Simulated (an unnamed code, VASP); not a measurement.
**SnO (Romarchite) in two plane-wave programs**

One calculation is typed for both programs; each brings its own data sets. How far apart do they land? The structure shown is the start of the unnamed-code relaxation below; VASP solves that cell, so the two are compared at the walk's first step.

Method: plane waves, with VASP 6.6.1 beside it; PBEsol with D3(BJ), in the unnamed code.

## (1) Set-up

It takes space group P4/nmm (No. 129, tetragonal). Conventional cell: a = 3.695 Å, b = 3.695 Å, c = 4.365 Å, α = 90.00°, β = 90.00°, γ = 90.00°. Nearest to O lie 4 Sn at 2.18 Å. Sn has 4 O at 2.18 Å nearest. Farther neighbours and most contacts between anions are not listed.

## (2) the unnamed code: relaxation, PBEsol with D3(BJ)

The unnamed code runs on its PAW soft_1 files.

The two programs are compared at the cell with which this relaxation starts, whose forces are those of its first step.

Input file input.yaml:

```yaml
crystal:
  lattice:
    - [3.6949573792, 0.0, 0.0]
    - [0.0, 3.6949573792, 0.0]
    - [0.0, 0.0, 4.3653040079]
  atoms:
    - { symbol: O, position: [0.0, 0.0, 0.0] }
    - { symbol: O, position: [0.5, 0.5, 0.0] }
    - { symbol: Sn, position: [0.5, 0.0, 0.2640254861] }
    - { symbol: Sn, position: [0.0, 0.5, 0.7359745139] }
kpoints:
  mp_grid: { grid: [12, 12, 12] }
hamiltonian:
  xc: pbesol
  dispersion: d3bj
  pseudopotentials: { kind: paw, paw: { folder: soft_1 }, xc_functional: pbe }
scf:
  occupations: { method: methfessel_paxton, width: 0.2 }
output:
  forces: true
  stress: true
  eigenvalues: true
relax:
  adjacent_minimum: "off"
  f_tol: 0.001
  max_steps: 60
  cell: { stress_tol: 0.01, fix: [volume] }
```

The run is started by

```bash
> dft run input.yaml --threads 4 --pin off --max-ram 16384MiB --backend cpu --events-out ev --progress --plain --runs-dir out
```

Numbers of over 12 decimals in the logs are rounded to 6 here.

The log of the run:

```text
Engine: dft, aarch64-unknown-linux-gnu
Pseudopotentials: kind: paw
Pseudopotential: O, paw, valence charge 6, recommended cutoff 420 eV (normal), soft_1/O.paw
Pseudopotential: Sn, paw, valence charge 14, recommended cutoff 420 eV (normal), soft_1/Sn.paw
Functional definition: PBEsol
  exchange = pbesol_x
  correlation = pbesol_c
Crystal: 4 atoms, lattice volume = 59.598 Å³
Basis set: ecut = 420 eV, 1183 PW (Γ), exchange–correlation on 50×50×60 points (8 copies of the dense FFT grid, shifted against one another)
Bands: 24, of which v1, the nominal top of the filled ones, is band 20 counted from 1 (19 counted from 0)
Symmetry: 16 space group operations
Space group: P4/nmm (ITA 129), of the structure as read, at distance tolerance 3.9e-5 Å
k-points: 196 of 1728
Non-local potential: O, projectors of the file, l = 0: 2, l = 1: 2, l = 2: 1
Non-local potential: Sn, projectors of the file, l = 0: 2, l = 1: 2, l = 2: 2, l = 3: 1
PAW form: soft (Blöchl's): semilocal exchange-correlation on the pseudo side does not see the compensation charge
PAW frozen core: O, regenerated for the run's functional, and the local potential with it (the file was generated under x = pbe(κ = 0.804, μ = 0.219515), c = pbe(β = 0.066725))
PAW frozen core: Sn, regenerated for the run's functional, and the local potential with it (the file was generated under x = pbe(κ = 0.804, μ = 0.219515), c = pbe(β = 0.066725))
PAW one-centre angular grid: O, 110 points (default); XC on 64 Gauss nodes
PAW one-centre angular grid: Sn, 590 points (default); XC on 64 Gauss nodes
Initial density: superposition of atomic densities (chi_scale 0.1, normalization cell, long waves kept (reshape's long-wave potential 0.09 eV rms))
Initial wavefunctions: pseudopotential atomic-orbital guess
Functional: x = pbesol(κ = 0.804, μ = 0.123457), c = pbesol(β = 0.046)
SCF iter   1: F=—  HF=-13022.983714 eV  |F-HF|=—  |Δ(HF+E_count)|=         —  Δρ=5.38e-2  dr2=2.24e0  ethr=3.10e-3  ⟨swp⟩=5.3  Hψ=20871  notcnv=0
preconditioner: auto → Kerker (q_TF=auto, 2.553 Å⁻¹)  [metal: Δε(μ)=0.025 eV  Ē_g=18.819 eV  σ=0.200 eV  W_gap=0.11  n_scr=18 (ndim 8)  ℏωp=30.4 eV  f_vac=0.000  D(μ)=0.38/eV (n_scr^D=0)]
SCF iter   2: F=—  HF=-13022.616572 eV  |F-HF|=—  |Δ(HF+E_count)|=   3.67e-1  S|Δr|=    0.00e0  Δρ=2.75e-2  dr2=7.71e-1  ethr=3.10e-3  ⟨swp⟩=3.0  Hψ=10884  notcnv=0
SCF iter   3: F=—  HF=-13022.447264 eV  |F-HF|=—  |Δ(HF+E_count)|=   1.69e-1  S|Δr|=    0.00e0  Δρ=1.49e-2  dr2=1.98e-1  ethr=1.93e-3  ⟨swp⟩=2.6  Hψ=8888  notcnv=0
SCF iter   4: F=—  HF=-13022.409462 eV  |F-HF|=—  |Δ(HF+E_count)|=   3.78e-2  S|Δr|=    0.00e0  Δρ=5.37e-3  dr2=2.18e-2  ethr=4.96e-4  ⟨swp⟩=2.9  Hψ=10045  notcnv=0
SCF iter   5: F=—  HF=-13022.405174 eV  |F-HF|=—  |Δ(HF+E_count)|=   4.29e-3  S|Δr|=    0.00e0  Δρ=1.33e-3  dr2=1.93e-3  ethr=5.45e-5  ⟨swp⟩=2.0  Hψ=8362  notcnv=0
SCF iter   6: F=—  HF=-13022.405151 eV  |F-HF|=—  |Δ(HF+E_count)|=   2.35e-5  S|Δr|=    0.00e0  Δρ=6.21e-4  dr2=2.89e-4  ethr=4.83e-6  ⟨swp⟩=2.9  Hψ=8568  notcnv=0
SCF iter   7: F=—  HF=-13022.405135 eV  |F-HF|=—  |Δ(HF+E_count)|=   1.56e-5  S|Δr|=    0.00e0  Δρ=1.86e-4  dr2=2.45e-5  ethr=7.22e-7  ⟨swp⟩=2.9  Hψ=8626  notcnv=0
SCF iter   8: F=—  HF=-13022.405094 eV  |F-HF|=—  |Δ(HF+E_count)|=   4.09e-5  S|Δr|=    0.00e0  Δρ=6.18e-5  dr2=1.95e-6  ethr=6.13e-8  ⟨swp⟩=3.0  Hψ=8807  notcnv=0
SCF iter   9: F=—  HF=-13022.405094 eV  |F-HF|=—  |Δ(HF+E_count)|=   4.80e-8  S|Δr|=    0.00e0  Δρ=2.01e-5  dr2=1.88e-7  ethr=4.86e-9  ⟨swp⟩=2.1  Hψ=8341  notcnv=0
SCF iter  10: F=-13022.405094 eV  HF=-13022.405094 eV  |F-HF|=5.28e-11  |Δ(HF+E_count)|=   1.87e-8  S|Δr|=    0.00e0  Δρ=3.19e-6  dr2=4.10e-9  ethr=2.50e-10  ⟨swp⟩=5.8  Hψ=21563  notcnv=0
SCF 1 converged in 10 iterations: F = -13022.405094 eV  dr2 = 4.10e-9
  greatest PAW one-centre occupation: 0.994 electrons in one spin orbital (limit 2), on the Sn atom at site 3 (counted from 0), in its partial waves of l = 2
relax step   1: F+E_penalty+E_count = -13022.40509406 eV  Δ(F+E_penalty+E_count) = +0.000e0 eV  max|allowed force component| = 3.028e-1 eV/Å  Δτ_max = 0.0000 Å  P = +6.419 GPa  Ω = 59.598 Å³  fix = [volume]  reactions: volume +6.419 GPa  (10 SCF iters, dr2 threshold 1.00e-7 eV, accepted)
[...]
relax step   5: F+E_penalty+E_count = -13022.40990486 eV  Δ(F+E_penalty+E_count) = -5.718e-5 eV  max|allowed force component| = 1.438e-4 eV/Å  Δτ_max = 0.0000 Å  P = +5.228 GPa  Ω = 59.598 Å³  fix = [volume]  reactions: volume +5.228 GPa  stress off target by 1.89e-2 GPa on what of the cell is left free  SCF on the basis re-selected at this cell (its energy is not comparable with the rows above)  (7 SCF iters)
[...]
relax step   6: F+E_penalty+E_count = -13022.40990555 eV  Δ(F+E_penalty+E_count) = -6.927e-7 eV  max|allowed force component| = 2.181e-6 eV/Å  Δτ_max = 0.0001 Å  P = +5.221 GPa  Ω = 59.598 Å³  energy of the carried Pulay correction = -3.706e-7 eV  fix = [volume]  reactions: volume +5.221 GPa  (5 SCF iters, dr2 threshold 8.97e-10 eV, accepted)
[...]
relax step   7: F+E_penalty+E_count = -13022.40991280 eV  Δ(F+E_penalty+E_count) = -7.247e-6 eV  max|allowed force component| = 2.027e-6 eV/Å  Δτ_max = 0.0000 Å  P = +5.221 GPa  Ω = 59.598 Å³  fix = [volume]  reactions: volume +5.221 GPa  stress off target by 9.25e-4 GPa on what of the cell is left free  SCF on the basis re-selected at this cell (its energy is not comparable with the rows above)  (5 SCF iters)
basis re-selected at this cell: Δ(F+E_penalty+E_count) = -7.247e-6 eV, ΔP = +0.000 GPa vs the last step (what re-selecting the basis moved, of the pressure what is left beyond the Pulay correction that the steps carried, after the strain that the cell walked since its last selection, with what the two solves' SCF thresholds leave and, on support functions, any second-order correction that the steps lacked; it is no m [...]
SCF converged after 5 iterations
Stability not checked: this state was not tested for a lower state beside it, because cold or Methfessel-Paxton smearing, or corrected tetrahedra, fill the levels in a way that the test cannot read (fill_not_monotonic; see scf.lower_state_search)
Free energy (F): -13022.409913 eV
Harris-Foulkes:  -13022.409913 eV  (|F-HF|=0.00e0)
Internal energy: -13022.409109 eV  (E = F + TS)
E sigma→0 (E₀):  -13022.409712 eV
Entropy (-TS):   -0.000804 eV (-0.201 meV/atom)
Fermi energy:    12.439435 eV
--- Per-component energies (eV) ---
  E_band       = -97.449637
  E_kinetic    = 677.894725
  E_local      = -2479.036295  (includes V_loc(G=0)·N_el)
  E_nonlocal   = 400.348689
  E_hartree    = 1191.355201
  E_xc         = -392.907539
  E_vxc        = -345.102999  (∫ρ·V_xc dr)
  E_paw        = -8906.529017  (= ΣΔE_a)
  E_vpaw       = -734.266199  (= ΣTr[D̂ρ^β])
  E_aug_tail   = 0.002015  (compensation charges beyond the density's cutoff)
  E_ewald      = -3513.157154
  E_disp       = -1.019991  (pairwise vdW)
  E_core_change = 0.640255  (= ΣΔE_core)
  E_smearing   = -0.000804  (= −TS)
  E_closure    = 0.000000  (closes the sum)
  Σ components = -13022.409913   (vs F -13022.409913, Δ=0.00e0)
--- Forces (eV/Å), atoms counted from 1 ---
  atom   1  O      0.00000000     0.00000000    -0.00000000
  atom   2  O      0.00000000     0.00000000     0.00000000
  atom   3  Sn     0.00000000     0.00000000     0.00000203
  atom   4  Sn     0.00000000     0.00000000    -0.00000203
  max |Σ_I F_I| component: 0.00e0 eV/Å
--- Stress (GPa, compression-positive) ---
        5.221643      -0.000000       0.000000
       -0.000000       5.221643       0.000000
        0.000000       0.000000       5.220255
  P = ⅓ Tr σ = 5.2212 GPa (52.212 kbar)
--- Band table (eV; the first three rows and the last of 196) ---
  k-point 0: bands = [... 16 lower, 8.6294, 9.0609, 9.0609, 12.5867, 15.3810, 16.5436, 16.5436, 18.3809]
  k-point 1: bands = [... 16 lower, 8.6189, 9.0603, 9.0603, 12.5866, 15.1922, 16.2992, 16.2992, 18.2339]
  k-point 2: bands = [... 16 lower, 8.5902, 9.0583, 9.0583, 12.5553, 14.7606, 15.7905, 15.7905, 17.7221]
  k-point 195: bands = [... 16 lower, 8.9738, 8.9738, 9.7583, 9.7583, 14.4493, 14.4493, 17.6847, 17.6847]
--- Relaxed structure (5 steps of the walk, 5 accepted, 2 SCFs on fresh bases) ---
  F+E_penalty+E_count = -13022.40991280 eV   max|allowed force component| = 2.027e-6 eV/Å   (the final SCF, on the basis selected at the relaxed cell)
  cell:  # Å, volume = 59.5982 Å³
    - [3.704223, 0, 0.0]
    - [0, 3.704223, 0.0]
    - [0.0, 0.0, 4.343493]
  atoms:
    - { symbol: O, position: [0, 0.0, 0] }
    - { symbol: O, position: [0.5, 0.5, 0] }
    - { symbol: Sn, position: [0.5, 0.0, 0.267466] }
    - { symbol: Sn, position: [0, 0.5, 0.732534] }
```

It took 50 s on 4 threads of Arm Neoverse N1, shared host; peak memory 0.62 GiB.

## (3) VASP: single point, PBEsol with D3(BJ), start cell, pair 1

The same cell, functional, mesh and smearing now go to VASP, with its own data sets.

Lines of VASP's logs that name or quote its potential files are left out.

Input file INCAR:

```
SYSTEM = SnO
PREC = Accurate
ENCUT = 520
EDIFF = 1E-06
NELM = 120
ISMEAR = 1
SIGMA = 0.2
LREAL = .FALSE.
ALGO = Normal
GGA = PS
IVDW = 12
NBANDS = 26
LORBIT = 11
LWAVE = .FALSE.
LCHARG = .FALSE.
ISIF = 2
LASPH = .TRUE.
GGA_COMPAT = .FALSE.
KPAR = 2
```

Input file POSCAR:

```
SnO
1.0
    3.6949570000      0.0000000000      0.0000000000
    0.0000000000      3.6949570000      0.0000000000
    0.0000000000      0.0000000000      4.3653040000
O Sn
2 2
Direct
    0.0000000000      0.0000001353      0.0000000000
    0.5000000000      0.5000001353      0.0000000000
    0.5000000000      0.0000001353      0.2640255982
    0.0000000000      0.5000001353      0.7359744018
```

Input file KPOINTS:

```
Automatic mesh
0
Gamma
12 12 12
0 0 0
```

Potentials, in the order of the species: O and Sn_d (PBE family, release 64).

The run is started by

```bash
> mpirun -np 2 vasp_std
```

The log of the run:

```text
[banner, memory and clock lines left out]
running    2 mpi-ranks, on    1 nodes
 distrk:  each k-point on    1 cores,    2 groups
 distr:  one band on    1 cores,    1 groups

 POSCAR found type information on POSCAR O Sn
 POSCAR found :  2 types and       4 ions
|                                                                             |
|               ----> ADVICE to this user running VASP <----                  |
|                                                                             |
|     You enforced a specific xc type in the INCAR file but a different       |
|     [... a line on the potential file left out ...]
|     I HOPE YOU KNOW WHAT YOU ARE DOING!                                     |
|                                                                             |

 LDA part: xc-table for (Slater+PW92), standard interpolation
 POSCAR, INCAR and KPOINTS ok, starting setup
 FFT: planning ... GRIDC
 FFT: planning ... GRID_SOFT
 FFT: planning ... GRID
 WAVECAR not read
 entering main loop
       N       E                     dE             d eps       ncg     rms          rms(c)
DAV:   1     0.399835032892E+03    0.39984E+03   -0.20358E+04 10442   0.249E+03
DAV:   2     0.281544564107E+02   -0.37168E+03   -0.36132E+03 10712   0.544E+02
DAV:   3    -0.248194103148E+02   -0.52974E+02   -0.52109E+02 11786   0.184E+02
DAV:   4    -0.270223019987E+02   -0.22029E+01   -0.21919E+01 12198   0.392E+01
DAV:   5    -0.270694392897E+02   -0.47137E-01   -0.47103E-01 12362   0.615E+00    0.108E+01
DAV:   6    -0.240297520120E+02    0.30397E+01   -0.14176E+01 17008   0.454E+01    0.464E+00
DAV:   7    -0.240427075419E+02   -0.12956E-01   -0.15991E+00 11238   0.816E+00    0.244E+00
DAV:   8    -0.240237010952E+02    0.19006E-01   -0.31461E-01 14874   0.416E+00    0.808E-01
DAV:   9    -0.240100552077E+02    0.13646E-01   -0.67651E-02 16084   0.317E+00    0.202E-01
DAV:  10    -0.240108464681E+02   -0.79126E-03   -0.74589E-03 15046   0.926E-01    0.106E-01
DAV:  11    -0.240106378671E+02    0.20860E-03   -0.13222E-03 15814   0.414E-01    0.200E-02
DAV:  12    -0.240106594913E+02   -0.21624E-04   -0.20749E-04 10736   0.874E-02    0.251E-02
DAV:  13    -0.240106527916E+02    0.66997E-05   -0.27372E-05 14424   0.453E-02    0.207E-03
DAV:  14    -0.240106530958E+02   -0.30430E-06   -0.21243E-06  9652   0.957E-03
   1 F= -.25030286E+02 E0= -.25030007E+02  d E =-.838393E-03
```

Parts of OUTCAR (step 3):

```text
ion  position               nearest neighbor table
   1  0.000  0.000  0.000-   3 2.18   4 2.18   4 2.18   3 2.18
   2  0.500  0.500  0.000-   3 2.18   4 2.18   3 2.18   4 2.18
   3  0.500  0.000  0.264-   1 2.18   2 2.18   2 2.18   1 2.18   4 3.33   4 3.33   4 3.33   4 3.33
                             4 3.48   4 3.48   4 3.48   4 3.48
   4  0.000  0.500  0.736-   1 2.18   2 2.18   1 2.18   2 2.18   3 3.33   3 3.33   3 3.33   3 3.33
                             3 3.48   3 3.48   3 3.48   3 3.48

  LATTYP: Found a simple tetragonal cell.
 ALAT       =     3.6949570000
 C/A-ratio  =     1.1814221383

 Subroutine GETGRP returns: Found 16 space group operations
 (whereof  8 operations were pure point group operations)

The static configuration has the point symmetry D_2d.
 The point group associated with its full space group is D_4h.

 Found    196 irreducible k-points:

   k-points           NKPTS =    196   k-points in BZ     NKDIM =    196   number of bands    NBANDS=     26

   dimension x,y,z NGX =    28 NGY =   28 NGZ =   32
   dimension x,y,z NGXF=    56 NGYF=   56 NGZF=   64

   ENCUT  =  520.0 eV  38.22 Ry    6.18 a.u.   6.87  6.87  8.12*2*pi/ulx,y,z

   NELECT =      40.0000    total number of electrons

 k-points in reciprocal lattice and weights: Automatic mesh
   0.00000000  0.00000000  0.00000000       0.001
   0.08333333  0.00000000  0.00000000       0.002
   0.16666667  0.00000000  0.00000000       0.002
   0.25000000  0.00000000  0.00000000       0.002
   0.33333333  0.00000000  0.00000000       0.002
   0.41666667  0.00000000  0.00000000       0.002
   0.50000000  0.00000000  0.00000000       0.001
   0.08333333  0.08333333  0.00000000       0.002
   0.16666667  0.08333333  0.00000000       0.005
[...]
0.50000000  0.41666667  0.50000000       0.002
   0.50000000  0.50000000  0.50000000       0.001

 average (electrostatic) potential at core
       1 -67.1625       2 -67.1625       3 -97.8744       4 -97.8744

 E-fermi :   9.1528

 k-point     1 :       0.0000    0.0000    0.0000
  band No.  band energies     occupation
    ...
     15       2.1436      2.00000
     16       2.1436      2.00000
     17       5.2374      2.00000
     18       5.6483      2.00000
     19       5.6483      2.00000
     20       9.2796      0.13060
     21      11.9919     -0.00000
     22      13.3299      0.00000
     23      13.3299      0.00000
     24      14.8965      0.00000
    ...

 k-point     2 :       0.0833    0.0000    0.0000
  band No.  band energies     occupation
    ...
     15       2.1958      2.00000
     16       2.2122      2.00000
     17       5.1326      2.00000
     18       5.5513      2.00000
     19       5.5773      2.00000
     20       9.2921      0.08257
     21      12.2040     -0.00000
     22      12.7027     -0.00000
     23      13.3816      0.00000
     24      15.0806      0.00000
    ...

 k-point     3 :       0.1667    0.0000    0.0000
  band No.  band energies     occupation
    ...
     16       2.3837      2.00000
     17       4.8342      2.00000
     18       5.3472      2.00000
     19       5.3726      2.00000
     20       9.1374      1.13003
     21      11.9845     -0.00000
     22      12.7335     -0.00000
     23      13.5354      0.00000
     24      15.1873      0.00000
     25      15.3135      0.00000
    ...

 Edisp (eV)   -1.01963

  Total       2.59556     2.59556     2.48599     0.00000     0.00000     0.00000
  in kB      69.77637    69.77637    66.83085     0.00000     0.00000     0.00000
  external pressure =       68.79 kB  Pullay stress =        0.00 kB

  energy-cutoff  :      520.00
  volume of cell :       59.60
      direct lattice vectors                 reciprocal lattice vectors
     3.694957000  0.000000000  0.000000000     0.270639144  0.000000000  0.000000000
     0.000000000  3.694957000  0.000000000     0.000000000  0.270639144  0.000000000
     0.000000000  0.000000000  4.365304000     0.000000000  0.000000000  0.229079120

 POSITION                                       TOTAL-FORCE (eV/Angst)
 -----------------------------------------------------------------------------------
      0.00000      0.00000      0.00000         0.000000     -0.000000      0.000000
      1.84748      1.84748      0.00000         0.000000      0.000000      0.000000
      1.84748      0.00000      1.15255         0.000000      0.000000      0.411296
      0.00000      1.84748      3.21275         0.000000      0.000000     -0.411296
 -----------------------------------------------------------------------------------
    total drift:                                0.000000     -0.000500      0.000001

  FREE ENERGIE OF THE ION-ELECTRON SYSTEM (eV)
  ---------------------------------------------------
  free  energy   TOTEN  =       -25.0302864965 eV

  energy  without entropy=      -25.0294481031  energy(sigma->0) =      -25.03000703

 total charge
# of ion       s       p       d       tot
------------------------------------------
    1        1.575   3.455   0.000   5.030
    2        1.575   3.455   0.000   5.030
    3        1.211   0.905  10.122  12.239
    4        1.211   0.905  10.122  12.239
--------------------------------------------------
tot          5.572   8.720  20.245  34.537

[... 3 further parts left out ...]
```

The run ends at a pressure of 6.88 GPa, with forces up to 0.41 eV/Å.

## (4) Differences

Known differences besides the potentials themselves: the cutoff is 420 eV in the unnamed code and 520 eV in VASP; the unnamed code makes its cores anew for this functional, VASP keeps those of its PBE data sets. Total energies have different zeros and are not compared.

Forces (eV/Å; atoms numbered as in POSCAR):

```
atom       unnamed x, y, z          VASP x, y, z
  O1   0.000, 0.000, 0.000   0.000, 0.000, 0.000
  O2   0.000, 0.000, 0.000   0.000, 0.000, 0.000
 Sn3   0.000, 0.000, 0.303   0.000, 0.000, 0.411
 Sn4  0.000, 0.000, -0.303  0.000, 0.000, -0.411
```

The forces differ by 44 meV/Å r.m.s., which is 26.4 % of the r.m.s. force of 0.168 eV/Å (both taken over all components).

## (5) the unnamed code: relaxation, PBEsol with D3(BJ)

The two programs are compared at the cell with which this relaxation starts, whose forces are those of its first step. The cell compared in this pair holds 60.89 Å³, against 59.60 Å³ for the pair before.

The structure compared here is the start of the unnamed-code relaxation; VASP solves that cell, so the two are compared at the walk's first step.

input.yaml, the sections that differ from step 2:

```yaml
crystal:
  lattice:
    - [3.7116587674, 0.0, 0.0]
    - [0.0, 3.7116587674, 0.0]
    - [0.0, 0.0, 4.420152998]
  atoms:
    - { symbol: O, position: [0.0, 0.0, 0.0] }
    - { symbol: O, position: [0.5, 0.5, 0.0] }
    - { symbol: Sn, position: [0.5, 0.0, 0.2605609186] }
    - { symbol: Sn, position: [0.0, 0.5, 0.7394390814] }
# kpoints, hamiltonian, scf, output, relax: as in step 2
```

The run is started by

```bash
> dft run input.yaml --threads 4 --pin off --max-ram 16384MiB --backend cpu --events-out ev --progress --plain --runs-dir out
```

The log of the run:

```text
[...]
Crystal: 4 atoms, lattice volume = 60.894 Å³
Basis set: ecut = 420 eV, 1207 PW (Γ), exchange–correlation on 50×50×60 points (8 copies of the dense FFT grid, shifted against one another)
Bands: 24, of which v1, the nominal top of the filled ones, is band 20 counted from 1 (19 counted from 0)
Symmetry: 16 space group operations
[...]
k-points: 196 of 1728
[...]
--- Relaxed structure (5 steps of the walk, 5 accepted, 2 SCFs on fresh bases) ---
[...]
cell:  # Å, volume = 60.8938 Å³
    - [3.721541, 0, 0]
    - [0, 3.721541, 0]
    - [0, 0, 4.396710]
  atoms:
    - { symbol: O, position: [0, 0, 1.962288948778156e-19] }
    - { symbol: O, position: [0.500000, 0.500000, 1.962288948778156e-19] }
    - { symbol: Sn, position: [0.500000, 0, 0.264025] }
    - { symbol: Sn, position: [0, 0.500000, 0.735975] }
[key lines of the parts left out:]
SCF converged after 5 iterations
Free energy (F): -13022.445213 eV
Fermi energy:    12.061968 eV
P = ⅓ Tr σ = 3.5538 GPa (35.538 kbar)
```

It took 51 s on 4 threads of Arm Neoverse N1, shared host; peak memory 0.61 GiB.

(Continued in part 2 of 2.)

[Lines on the potential files, build, host, timing and source positions are cut from VASP's logs without a mark.]

[Logs are printed without paths, hosts, clocks, repeated set-up lines and the standing remarks that a program may print on its own settings, such as how far it seeks lower states.]

[Hosts, paths, dates, database ids (printed as entryN), source tags and the programs' standing remarks are cut or masked in the printed files.]

[VASP runs that did not converge can be left out without a line of their own.]
